## SrTiO₃: polar phonons at the zone centre

A transverse optical (TO) phonon at the zone centre vibrates without a macroscopic electric field. A longitudinal (LO) one creates such a field and is stiffened by it, the more so the larger the Born effective charges and the smaller the high-frequency dielectric constant ε∞. Cubic SrTiO₃ has three polar triplets, whose TO and LO levels alternate in frequency.

The measured values come from "Highly confined epsilon-near-zero and surface phonon polaritons in SrTiO3 membranes" (2024, doi:10.1038/s41467-024-47917-x). Infrared reflectivity of a bulk crystal was fitted with three oscillators, each with separate TO and LO damping.

| quantity, as the paper describes it | measured | unit | conditions | method | source |
| --- | --- | --- | --- | --- | --- |
| infrared mode: LO2 phonon at Gamma | 475.0 ± 0.3 | cm⁻¹ | room temperature | FTIR reflectivity, factorized oscillator fit | this paper |
| infrared mode: TO3 phonon at Gamma | 546.1 ± 0.8 | cm⁻¹ | room temperature | FTIR reflectivity, factorized oscillator fit | this paper |
| infrared mode: LO3 phonon at Gamma | 798.4 ± 1.7 | cm⁻¹ | room temperature | FTIR reflectivity, factorized oscillator fit | this paper |

The paper also fitted a 100 nm membrane and found the three modes lower by 2.8, 3.4 and 8 cm⁻¹, possibly through strain or surface effects. The bulk crystal is therefore the proper partner for an ideal infinite lattice. The LO assignment was tested on the membrane: the LO dips are absent from the simulation at normal incidence, appear at 13°, and grow in measurements with a larger-aperture objective. The paper's optical models take measured dielectric functions as input, so they offer no independent phonon frequencies.

The calculations used VASP 6.6.1. PBE was chosen to supply the whole set, because linear response gives the Born charges and ε∞ needed for LO modes; its usual weakness is a cell that is too large and modes that are too soft. r2SCAN was expected to improve the cell and the force constants at somewhat higher cost per step. It has no linear-response run here, so it gives only TO3. The phonon and dielectric runs with LDA and PBEsol ended as not converged and contribute nothing.

The PBE displacement run starts from a relaxed cell, tightens it (`ISIF = 3`), then moves the atoms by ±0.015 Å (`IBRION = 6`, `NFREE = 2`, `POTIM = 0.015`).

Input file:

```
=== INCAR.step1 ===
SYSTEM = SrTiO3
PREC = Accurate
ENCUT = 600
EDIFF = 1E-8
ISMEAR = 0
SIGMA = 0.03
LREAL = .FALSE.
LASPH = .TRUE.
NELM = 80
ALGO = Normal
ISIF = 3
LWAVE = .FALSE.
LCHARG = .FALSE.
GGA = PE
KPAR = 2
IBRION = 2
NSW = 40
EDIFFG = -0.002
=== INCAR.step2 ===
SYSTEM = SrTiO3
PREC = Accurate
ENCUT = 600
EDIFF = 1E-8
ISMEAR = 0
SIGMA = 0.03
LREAL = .FALSE.
LASPH = .TRUE.
NELM = 80
ALGO = Normal
ISIF = 2
LWAVE = .FALSE.
LCHARG = .FALSE.
GGA = PE
KPAR = 2
IBRION = 6
NFREE = 2
POTIM = 0.015
NSW = 1
=== KPOINTS ===
Automatic mesh
0
G
  8 8 8
  0 0 0
=== POSCAR at the start ===
SrTiO3
1.0
    3.9402048290      0.0000000000      0.0000000000
    0.0000000000      3.9402048290      0.0000000000
    0.0000000000      0.0000000000      3.9402048290
  Sr              Ti              O
     1     1     3
Direct
     0.5000000000000000    0.5000000000000000    0.5000000000000000
     0.0000000000000000    0.0000000000000000    0.0000000000000000
     0.5000000000000000    0.0000000000000000    0.0000000000000000
     0.0000000000000000    0.5000000000000000    0.0000000000000000
     0.0000000000000000    0.0000000000000000    0.5000000000000000
=== PAW datasets ===
Sr_sv Ti_sv O (PBE set)
[the cell comes from an earlier relaxation]
```

Run as:

```
cp INCAR.step1 INCAR
mpirun -np 2 vasp_std > vasp.out
cp CONTCAR POSCAR
cp INCAR.step2 INCAR
mpirun -np 2 vasp_std > vasp.out
```

Output ([...] marks what is left out):

```
--- OSZICAR ---
[last line of the first step]
   3 F= -.40110354E+02 E0= -.40110354E+02  d E =-.380436E-05
--- OUTCAR ---
 Subroutine INISYM returns: Found 48 space group operations
 Found     35 irreducible k-points:
[...]
   1 f  =   15.284876 THz    96.037710 2PiTHz  509.848594 cm-1    63.213141 meV
   2 f  =   15.284876 THz    96.037710 2PiTHz  509.848594 cm-1    63.213141 meV
   3 f  =   15.284876 THz    96.037710 2PiTHz  509.848594 cm-1    63.213141 meV
   4 f  =    6.984877 THz    43.887274 2PiTHz  232.990402 cm-1    28.887115 meV
   5 f  =    6.984877 THz    43.887274 2PiTHz  232.990402 cm-1    28.887115 meV
   6 f  =    6.984877 THz    43.887274 2PiTHz  232.990402 cm-1    28.887115 meV
   7 f  =    4.383413 THz    27.541795 2PiTHz  146.214910 cm-1    18.128330 meV
   8 f  =    4.383413 THz    27.541795 2PiTHz  146.214910 cm-1    18.128330 meV
   9 f  =    4.383413 THz    27.541795 2PiTHz  146.214910 cm-1    18.128330 meV
  10 f  =    0.013207 THz     0.082985 2PiTHz    0.440551 cm-1     0.054621 meV
  11 f  =    0.013207 THz     0.082985 2PiTHz    0.440551 cm-1     0.054621 meV
  12 f  =    0.013207 THz     0.082985 2PiTHz    0.440551 cm-1     0.054621 meV
  13 f/i=    3.861028 THz    24.259555 2PiTHz  128.790034 cm-1    15.967922 meV
  14 f/i=    3.861028 THz    24.259555 2PiTHz  128.790034 cm-1    15.967922 meV
  15 f/i=    3.861028 THz    24.259555 2PiTHz  128.790034 cm-1    15.967922 meV
```

It took 8.4 min of wall time (15 min of CPU time) on 2 MPI ranks of Intel Xeon Platinum 8375C at 2.90GHz (Ice Lake), shared host; peak memory 0.45 GiB.

TO3 is the triplet in lines 1 to 3. Lines 4 to 6 are the silent mode, and the acoustic triplet lies within 1 cm⁻¹ of zero, as it should. The lines marked `f/i` are an imaginary polar mode: PBE makes the cubic crystal unstable. r2SCAN puts the same mode at a real 35 cm⁻¹, a value small enough to depend on mesh, cell and numerical noise (the acoustic triplet of that run is imaginary at 4.6 cm⁻¹), so it indicates only marginal stability against this polar distortion. Modes away from the zone centre, such as tilts of the octahedra, were not computed.

The LO values add a dielectric-response run on a 10×10×10 mesh; both runs together take about an hour of CPU time.

| quantity | level | computed | measured | computed − measured | CPU time in min (processor) |
| --- | --- | --- | --- | --- | --- |
| T1u LO2 phonon (cm⁻¹) | PBE | 444.7 | 475.0 ± 0.3 | −30.3 (−6.4 %) | 59 (Xeon 8375C) |
| T1u TO3 phonon (cm⁻¹) | PBE | 509.8 | 546.1 ± 0.8 | −36.3 (−6.6 %) | 15 (Xeon 8375C) |
|  | r2SCAN | 540.2 |  | −5.9 (−1.1 %) | 28 (Xeon 8559C) |
| T1u LO3 phonon (cm⁻¹) | PBE | 733.8 | 798.4 ± 1.7 | −64.6 (−8.1 %) | 59 (Xeon 8375C) |

PBE is too low throughout, by 6.4 to 8.1 %. r2SCAN misses TO3 by 1.1 %, which is close, though still outside the stated ±0.8 cm⁻¹.

Temperature is unlikely to rescue PBE. These are harmonic frequencies for static nuclei, and warming to room temperature lowers optical modes, as recalled, by roughly 1 to 3 %, which would widen the gap. The soft polar mode is, as recalled, the exception: it stiffens on warming, which may lift the LO levels somewhat.

The cell has the right sign. PBE relaxes to 3.94 Å and r2SCAN to 3.912 Å, against 3.905 Å, the median of three database entries, most with no stated temperature. The PBE volume is 2.7 % too large, which for a typical ionic solid would soften the modes by roughly 3 to 5 % (a recalled size): much of the miss, but probably not all. For r2SCAN the excess is 0.6 %, enough to account for about 1 %, though the volumes of the three entries themselves spread over 0.5 %. Anharmonic softening beyond thermal expansion would then leave it somewhat low again, so its agreement is better read as good to a few per cent. A PBE phonon run at 3.905 Å would separate the effect of the cell from that of the functional.

LO3 has a further problem. Measured LO3 lies 252.3 cm⁻¹ above TO3, the PBE one only 224.0 cm⁻¹. PBE gives ε∞ = 6.329, where the usual experimental value, as recalled, is about 5.2; such excess screening weakens the field that lifts LO3. LO2 should feel this less, being confined between two TO levels, and its relative error is indeed no larger than that of TO3. This argument gives the direction only, since the Born charges and the unstable mode also enter the LO levels.

The measurement can decide that PBE, at its own relaxed cell, is too soft for all three modes: the misses of 30 to 65 cm⁻¹ far exceed both the stated errors and the shifts between bulk and membrane. It can also decide that r2SCAN comes nearer for TO3. It can't say how r2SCAN would place the LO modes, and these three frequencies don't test the soft mode, where the two functionals disagree on whether the cubic crystal is stable against a polar distortion.
